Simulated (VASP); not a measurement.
# FeCo (Wairauite) (Pm-3m) in VASP: a series of runs

The runs below take FeCo (Wairauite) through single point, with LDA.

Everything below comes from runs of VASP 6.6.1. Logs are shortened: lines on timing, memory, paths and dates and some standing lists are left out, and cuts for length are marked.

## 1. The cell of the first run

It takes space group Pm-3m (No. 221, cubic). The conventional cell has a = 2.857 Å, b = 2.857 Å, c = 2.857 Å, α = 90.00°, β = 90.00°, γ = 90.00°. Within 3.3 Å of Fe (site symmetry m-3m) lie 8 Co at 2.47 Å and 6 Fe at 2.86 Å. Within 3.3 Å of Co (site symmetry m-3m) lie 8 Fe at 2.47 Å and 6 Co at 2.86 Å.

## 2. Single point, LDA

The input, INCAR:

```
PREC = Accurate
ENCUT = 520
EDIFF = 1E-6
ISMEAR = -1
SIGMA = 0.1
LREAL = F
LASPH = T
NELM = 60
ALGO = Normal
ISIF = 2
LWAVE = F
LCHARG = F
NBANDS = 16
```

The input, KPOINTS:

```
regular mesh
0
Gamma
  13 13 13
```

The input, POSCAR:

```
FeCo
1.0
    2.8570000000      0.0000000000      0.0000000000
    0.0000000000      2.8570000000      0.0000000000
    0.0000000000      0.0000000000      2.8570000000
Fe Co
1 1
Direct
    0.5000000000      0.5000000000      0.5000000000
    0.0000000000      0.0000000000      0.0000000000
```

Potentials or basis: VASP PAW LDA potentials, release 64 (Fe, Co).

Run with:

```
$ cat potpaw_LDA.64/Fe/POTCAR potpaw_LDA.64/Co/POTCAR > POTCAR
$ mpirun -np 1 vasp_std > vasp.out
```

OUTCAR:

```text
PREC = Accurate
   ENCUT = 520
   EDIFF = 1E-6
   ISMEAR = -1
   LREAL = F
   LASPH = T
   NELM = 60
   ISIF = 2

 ion  position               nearest neighbor table
   1  0.500  0.500  0.500-   2 2.47   2 2.47   2 2.47   2 2.47   2 2.47   2 2.47   2 2.47   2 2.47

   2  0.000  0.000  0.000-   1 2.47   1 2.47   1 2.47   1 2.47   1 2.47   1 2.47   1 2.47   1 2.47

  LATTYP: Found a simple cubic cell.
 ALAT       =     2.8570000000

  Lattice vectors:

 A1 = (   2.8570000000,   0.0000000000,   0.0000000000)
 A2 = (   0.0000000000,   2.8570000000,   0.0000000000)
 A3 = (   0.0000000000,   0.0000000000,   2.8570000000)

Analysis of symmetry for initial positions (statically):
=====================================================================
 Subroutine PRICEL returns:
 Original cell was already a primitive cell.

 Routine SETGRP: Setting up the symmetry group for a
 simple cubic supercell.

 Subroutine GETGRP returns: Found 48 space group operations
 (whereof 48 operations were pure point group operations)
 out of a pool of 48 trial point group operations.

The static configuration has the point symmetry O_h .

Analysis of symmetry for dynamics (positions and initial velocities):
=====================================================================
 Subroutine PRICEL returns:
 Original cell was already a primitive cell.

 Routine SETGRP: Setting up the symmetry group for a
 simple cubic supercell.

 Subroutine GETGRP returns: Found 48 space group operations
 (whereof 48 operations were pure point group operations)
 out of a pool of 48 trial point group operations.

The dynamic configuration has the point symmetry O_h .

 Subroutine INISYM returns: Found 48 space group operations
 (whereof 48 operations are pure point group operations),
 and found     1 'primitive' translations

----------------------------------------------------------------------------------------

                                     Primitive cell

  volume of cell :      23.3201

  direct lattice vectors                    reciprocal lattice vectors
     2.857000000  0.000000000  0.000000000     0.350017501  0.000000000  0.000000000
     0.000000000  2.857000000  0.000000000     0.000000000  0.350017501  0.000000000
     0.000000000  0.000000000  2.857000000     0.000000000  0.000000000  0.350017501

  length of vectors
     2.857000000  2.857000000  2.857000000     0.350017501  0.350017501  0.350017501

  position of ions in fractional coordinates (direct lattice)
     0.500000000  0.500000000  0.500000000
     0.000000000  0.000000000  0.000000000

  ion indices of the primitive-cell ions
   primitive index   ion index
                 1           1
                 2           2

----------------------------------------------------------------------------------------

 KPOINTS: regular mesh

Automatic generation of k-mesh.
 Grid dimensions read from file:
 generate k-points for:   13   13   13

 Generating k-lattice:

  Cartesian coordinates                     Fractional coordinates (reciprocal lattice)
     0.026924423  0.000000000  0.000000000     0.076923077  0.000000000  0.000000000
     0.000000000  0.026924423  0.000000000     0.000000000  0.076923077  0.000000000
     0.000000000  0.000000000  0.026924423     0.000000000  0.000000000  0.076923077

  Length of vectors
     0.026924423  0.026924423  0.026924423

  Shift w.r.t. Gamma in fractional coordinates (k-lattice)
     0.000000000  0.000000000  0.000000000

 Subroutine IBZKPT returns following result:
 ===========================================

 Found     84 irreducible k-points:

 Following reciprocal coordinates:
            Coordinates               Weight
  0.000000  0.000000  0.000000      1.000000
  0.076923  0.000000  0.000000      6.000000
  0.153846  0.000000  0.000000      6.000000
  0.230769  0.000000  0.000000      6.000000
  0.307692  0.000000  0.000000      6.000000
  0.384615  0.000000  0.000000      6.000000
[... 16 lines left out ...]
  0.307692  0.307692  0.000000     12.000000
  0.384615  0.307692  0.000000     24.000000
 [... further k-points ...]
   k-points           NKPTS =     84   k-points in BZ     NKDIM =     84   number of bands    NBANDS=     16
   number of dos      NEDOS =    301   number of ions     NIONS =      2
   total plane-waves  NPLWV =  13824
   dimension x,y,z NGX =    24 NGY =   24 NGZ =   24
   dimension x,y,z NGXF=    48 NGYF=   48 NGZF=   48
   ions per type =               1   1
   NGX,Y,Z   is equivalent  to a cutoff of  13.97, 13.97, 13.97 a.u.
   NGXF,Y,Z  is equivalent  to a cutoff of  27.93, 27.93, 27.93 a.u.
 SYSTEM =  unknown system
   PREC   = accura    normal or accurate (medium, high low for compatibility)
   ISTART =      0    job   : 0-new  1-cont  2-samecut
   ICHARG =      2    charge: 1-file 2-atom 10-const
   ISPIN  =      1    spin polarized calculation?
   LNONCOLLINEAR =      F non collinear calculations
   LSORBIT =      F    spin-orbit coupling
   LASPH  =      T    aspherical Exc in radial PAW
   ENCUT  =  520.0 eV  38.22 Ry    6.18 a.u.   5.31  5.31  5.31*2*pi/ulx,y,z
   NELM   =     60;   NELMIN=  2; NELMDL= -5     # of ELM steps
   EDIFF  = 0.1E-05   stopping-criterion for ELM
   LREAL  =      F    real-space projection
   EDIFFG = 0.1E-04   stopping-criterion for IOM
   NSW    =      0    number of steps for IOM
   IBRION =     -1    ionic relax: 0-MD 1-quasi-New 2-CG
   NFREE  =      0    steps in history (QN), initial steepest desc. (CG)
   ISIF   =      2    stress and relaxation
   ISYM   =      2    0-nonsym 1-usesym 2-fastsym
   POTIM  = 0.5000    time-step for ionic-motion
   TEBEG  =    0.0;   TEEND  =   0.0 temperature during run
   PSTRESS=    0.0 pullay stress
   NELECT =      17.0000    total number of electrons
   NUPDOWN=      -1.0000    fix difference up-down
   EMIN   =  10.00;   EMAX   =-10.00  energy-range for DOS
   EFERMI =   0.00;   METHOD = LEGACY
   ISMEAR =    -1;   SIGMA  =   0.10  broadening in eV -4-tet -1-fermi 0-gaus
   EFERMI_NEDOS =   21; number of points for ismear=-14 and -15
   IALGO  =     38    algorithm
   IMIX   =      4    mixing-type and parameters
     AMIX     =   0.40;   BMIX     =  1.00
     AMIX_MAG =   1.60;   BMIX_MAG =  1.00
  volume/ion in A,a.u.               =      11.66        78.69
  Fermi-wavevector in a.u.,A,eV,Ry     =   1.473378  2.784281 29.536115  2.170843
  Thomas-Fermi vector in A             =   2.588279
   LORBIT       =      0    0 simple, 1 ext, 2 COOP (PROOUT), +10 PAW based schemes
   GGA     = CA    functional components
   LHFCALC =     F    Hartree Fock is set to
   AEXX    =    0.0000 exact exchange contribution
   IVDW    =     0    specifies the selected vdW correction
   LEPSILON=     F    determine dielectric tensor
   LRPA    =     F    only Hartree local field effects (RPA)
 non-spin polarized calculation
  energy-cutoff  :      520.00
  volume of cell :       23.32
 maximum number of plane-waves:       647
 NGX is ok and might be reduce to    24
   NGX = 11   NGY = 11   NGZ = 11

 number of electron      16.9999995 magnetization

 Free energy of the ion-electron system (eV)
  ---------------------------------------------------
  ext. energy  EPLUGINS =         0.00000000
  ---------------------------------------------------
  free energy    TOTEN  =       -16.36749974 eV

  energy without entropy =      -16.12504351  energy(sigma->0) =      -16.24627162

 E-fermi :   7.0830     XC(G=0): -13.3175

 val. band max:        7.0802781034   @ k =   0.4615   0.3077   0.3077
 cond. band min:       7.0855026340   @ k =   0.3846   0.2308   0.2308
 fundamental gap:      0.0052245306
 Fermi energy:         7.0829774660

 k-point     1 :       0.0000    0.0000    0.0000
  band No.  band energies     occupation
      1      -1.1475      2.00000
      2       3.2530      2.00000
      3       3.2530      2.00000
      4       5.4951      2.00000
      5       5.4951      2.00000
      6       5.4951      2.00000
[... 8 lines left out ...]
     15      22.7792      0.00000
     16      22.7792      0.00000

 k-point     2 :       0.0769    0.0000    0.0000
  band No.  band energies     occupation
      1      -1.0280      2.00000
      2       3.2981      2.00000
      3       3.3047      2.00000
      4       5.4930      2.00000
      5       5.4930      2.00000
      6       5.5264      2.00000
[... 8 lines left out ...]
     15      22.8137      0.00000
     16      23.3686      0.00000

 k-point     3 :       0.1538    0.0000    0.0000
  band No.  band energies     occupation
      1      -0.6750      2.00000
      2       3.4186      2.00000
      3       3.4573      2.00000
      4       5.4910      2.00000
      5       5.4910      2.00000
      6       5.6183      2.00000
[... 8 lines left out ...]
     15      22.9196      0.00000
     16      24.2171      0.00000

 k-point     4 :       0.2308    0.0000    0.0000
  band No.  band energies     occupation
      1      -0.1053      2.00000
      2       3.5671      2.00000
      3       3.7033      2.00000
      4       5.5007      2.00000
      5       5.5007      2.00000
      6       5.7654      2.00000
[... 8 lines left out ...]
     15      23.1051      0.00000
     16      24.7149      0.00000

 k-point     5 :       0.3077    0.0000    0.0000
  band No.  band energies     occupation
      1       0.6481      2.00000
      2       3.6577      2.00000
      3       4.0301      2.00000
      4       5.5377      2.00000
      5       5.5377      2.00000
      6       5.9574      1.99997
[... 8 lines left out ...]
     15      23.3830      0.00000
     16      25.0839      0.00000

 k-point     6 :       0.3846    0.0000    0.0000
  band No.  band energies     occupation
      1       1.5247      2.00000
      2       3.5619      2.00000
      3       4.4194      2.00000
      4       5.6147      2.00000
      5       5.6147      2.00000
      6       5.7529      2.00000
[... 8 lines left out ...]
     15      23.7689      0.00000
     16      25.5360      0.00000

 k-point     7 :       0.4615    0.0000    0.0000
  band No.  band energies     occupation
      1       2.4148      2.00000
      2       3.1499      2.00000
      3       4.8417      2.00000
      4       5.3258      2.00000
      5       5.7208      2.00000
      6       5.7208      2.00000
[... 8 lines left out ...]
     15      24.2606      0.00000
     16      24.6845      0.00000

 k-point     8 :       0.0769    0.0769    0.0000
  band No.  band energies     occupation
      1      -0.9097      2.00000
      2       3.3486      2.00000
      3       3.3500      2.00000
      4       5.4325      2.00000
      5       5.4874      2.00000
      6       5.6152      2.00000
[... 8 lines left out ...]
     15      23.1115      0.00000
     16      23.7783      0.00000

 k-point     9 :       0.1538    0.0769    0.0000
  band No.  band energies     occupation
      1      -0.5599      2.00000
      2       3.4696      2.00000
      3       3.4982      2.00000
      4       5.3836      2.00000
      5       5.4754      2.00000
      6       5.7508      2.00000
[... 8 lines left out ...]
     15      23.3069      0.00000
     16      24.7293      0.00000
[... 172 lines left out ...]
 k-point    19 :       0.2308    0.2308    0.0000
  band No.  band energies     occupation
      1       0.8244      2.00000
      2       3.7682      2.00000
      3       4.1202      2.00000
      4       5.0263      2.00000
      5       5.3451      2.00000
      6       5.9824      1.99997
[... 8 lines left out ...]
     15      23.5816      0.00000
     16      24.0480      0.00000

 k-point    20 :       0.3077    0.2308    0.0000
  band No.  band energies     occupation
      1       1.4594      2.00000
      2       3.7421      2.00000
      3       4.4302      2.00000
      4       4.9336      2.00000
      5       5.3343      2.00000
      6       5.6493      2.00000
[... 8 lines left out ...]
     15      21.8288      0.00000
     16      24.2854      0.00000

 k-point    21 :       0.3846    0.2308    0.0000
  band No.  band energies     occupation
      1       2.1441      2.00000
      2       3.5830      2.00000
      3       4.7485      2.00000
      4       4.9121      2.00000
      5       5.3376      2.00000
      6       5.3486      2.00000
[... 8 lines left out ...]
     15      22.4374      0.00000
     16      24.6336      0.00000

 k-point    22 :       0.4615    0.2308    0.0000
  band No.  band energies     occupation
      1       2.7703      2.00000
      2       3.2645      2.00000
      3       4.9710      2.00000
      4       5.0289      2.00000
      5       5.1201      2.00000
      6       5.2646      2.00000
[... 8 lines left out ...]
     15      23.8851      0.00000
     16      25.1254      0.00000

 k-point    23 :       0.3077    0.3077    0.0000
  band No.  band energies     occupation
      1       1.9635      2.00000
      2       3.6123      2.00000
      3       4.7841      2.00000
      4       4.7999      2.00000
      5       5.3080      2.00000
      6       5.4439      2.00000
[... 8 lines left out ...]
     15      22.0984      0.00000
     16      24.4729      0.00000

 k-point    24 :       0.3846    0.3077    0.0000
  band No.  band energies     occupation
      1       2.4481      2.00000
      2       3.4148      2.00000
      3       4.7111      2.00000
      4       5.0289      2.00000
      5       5.1812      2.00000
      6       5.6510      2.00000
[... 8 lines left out ...]
     15      23.2485      0.00000
     16      24.7515      0.00000

 [... further k-points ...]
[... 5 lines left out ...]
  --------------------------------------------------------------------------------------
  -------------------------------------------------------------------------------------
  Total       -5.0988675     -5.0988675     -5.0988675      0.0000000      0.0000000      0.0000000
  in kB     -350.3108484   -350.3108484   -350.3108484      0.0000000      0.0000000      0.0000000
  external PRESSURE =    -350.3108484 kB  Pullay stress =       0.0000000 kB

 VOLUME and BASIS-vectors are now :
 -----------------------------------------------------------------------------
  energy-cutoff  :      520.00
  volume of cell :       23.32
      direct lattice vectors                 reciprocal lattice vectors
     2.857000000  0.000000000  0.000000000     0.350017501  0.000000000  0.000000000
     0.000000000  2.857000000  0.000000000     0.000000000  0.350017501  0.000000000
     0.000000000  0.000000000  2.857000000     0.000000000  0.000000000  0.350017501

 POSITION                                       TOTAL-FORCE (eV/Angst)
 -----------------------------------------------------------------------------------
      1.42850      1.42850      1.42850         0.000000      0.000000      0.000000
      0.00000      0.00000      0.00000         0.000000      0.000000      0.000000
 -----------------------------------------------------------------------------------
    total drift:                                0.000000      0.000000     -0.000000

  FREE ENERGIE OF THE ION-ELECTRON SYSTEM (eV)
  ---------------------------------------------------
  free  energy   TOTEN  =       -16.3674997356 eV

  energy  without entropy=      -16.1250435127  energy(sigma->0) =      -16.24627162
```

Wall time 20 s (1 thread of Intel Xeon 6975P-C, shared host); peak memory 0.15 GiB.

Results:

```yaml
Free_energy: -16.3675 eV
Pressure: -35.0 GPa
```

Levels at points of the mesh, in eV from the Fermi level:
```csv
k point,band 6,band 7,band 8,band 9,band 10,band 11,band 12,band 13
"(0.00, 0.00, 0.00)",-1.59,-0.13,-0.13,0.74,0.74,0.74,9.70,9.70
```

Caveat: the run has no spin polarisation.

## 3. Single point, LDA, collinear spin, ferromagnetic start

The input, INCAR:

```
SYSTEM = FeCo
PREC = Accurate ; ENCUT = 520
EDIFF = 1E-6 ; ISMEAR = -1
SIGMA = 0.1 ; LREAL = .FALSE.
LASPH = .TRUE. ; NELM = 150
ALGO = Normal ; ISIF = 2
LWAVE = .FALSE. ; LCHARG = .TRUE.
ISPIN = 2 ; MAGMOM = 1.5289 1.0921
LORBIT = 11 ; NUPDOWN = 2.621
LMAXMIX = 4 ; GGA = CA
LELF = .TRUE. ; LVHAR = .TRUE.
NBANDS = 20
```

The input, KPOINTS:

```
regular mesh
0
G
  13 13 13
  0 0 0
```

POSCAR is that of step 2.

Potentials or basis: VASP PAW LDA potentials, release 64 (Fe, Co).

Run with:

```
$ cat potpaw_LDA.64/Fe/POTCAR potpaw_LDA.64/Co/POTCAR > POTCAR
$ mpirun -np 1 vasp_std > vasp.out
```

Run time: 45 s. Hardware: 1 thread of Intel Xeon 6975P-C, shared host; peak memory 0.18 GiB.

The run converged. Its results:

```yaml
Free_energy: -16.7632 eV
Pressure: -29.5 GPa
Net_moment: 2.62 μB per cell
Site_moments: Fe +1.70; Co +0.93 μB
Valence_electrons_inside_the_program's_atomic_spheres: Fe 7.16; Co 8.21
```

Caveat: the total moment is fixed, so each spin has its own Fermi level.

## 4. Single point, LDA, collinear spin, ferromagnetic start

The input, INCAR:

```
SYSTEM = FeCo
PREC     = Accurate       ! precision mode
ENCUT    = 520            ! plane-wave cutoff, eV
EDIFF    = 1E-6           ! SCF threshold, eV
ISMEAR   = -1             ! smearing method
SIGMA    = 0.1            ! smearing width, eV
LREAL    = .FALSE.        ! projectors in reciprocal space
LASPH    = .TRUE.         ! aspherical terms in the spheres
NELM     = 150            ! most SCF steps
ALGO     = Normal         ! electronic algorithm
ISIF     = 2              ! what is computed and relaxed
LWAVE    = .FALSE.        ! write WAVECAR
LCHARG   = .FALSE.        ! write CHGCAR
ISPIN    = 2              ! spin polarisation
MAGMOM   = 2.71 1.77      ! initial moments
LORBIT   = 11             ! projections on sites
LMAXMIX  = 4              ! l up to which the mixer works
GGA      = CA             ! functional
NBANDS   = 20             ! bands
```

The input, KPOINTS:

```
Automatic mesh
0
G
  13 13 13
  0 0 0
```

POSCAR is that of step 3.

Run with:

```
$ cat potpaw_LDA.64/Fe/POTCAR potpaw_LDA.64/Co/POTCAR > POTCAR
$ mpirun -np 1 vasp_std > vasp.out
```

Wall time 47 s (1 thread of Intel Xeon 6975P-C, shared host); peak memory 0.18 GiB.

It converged, with:

| Quantity | Value |
| --- | --- |
| Free energy | -17.1482 eV |
| Pressure | -20.0 GPa |
| Net moment | 4.37 μB per cell |
| Site moments | Fe +2.65; Co +1.70 μB |
| Valence electrons inside the program's atomic spheres | Fe 7.15; Co 8.22 |

Levels at points of the mesh, in eV from the Fermi level:
Spin up:
```csv
k point,band 7,band 8,band 9,band 10,band 11,band 12,band 13,band 14,band 15,band 16
"(0.00, 0.00, 0.00)",-1.65,-1.65,-0.65,-0.65,-0.65,9.02,9.02,9.02,14.74,14.74
```
Spin down:
```csv
k point,band 3,band 4,band 5,band 6,band 7,band 8,band 9,band 10
"(0.00, 0.00, 0.00)",-3.47,-1.08,-1.08,-1.08,0.64,0.64,1.52,1.52
```

## 5. Overview

```csv
spin,fixed moment (μB),gap on the mesh (eV),pressure (GPa),moment (μB)
off,-,none,-35.0,-
"collinear, ferromagnetic start",2.621,-,-29.5,2.62
"collinear, ferromagnetic start",-,none,-20.0,4.37
```

Alike in all rows: task single point; level LDA; potentials or basis VASP PAW LDA potentials, release 64 (Fe, Co); cell as given; k mesh 13 × 13 × 13; cutoff (eV) 520; smearing fermi-dirac 0.1 eV.

Caveats: the total moment is fixed, so each spin has its own Fermi level (some runs).

Absolute energies hang on the potentials; compare differences alone.
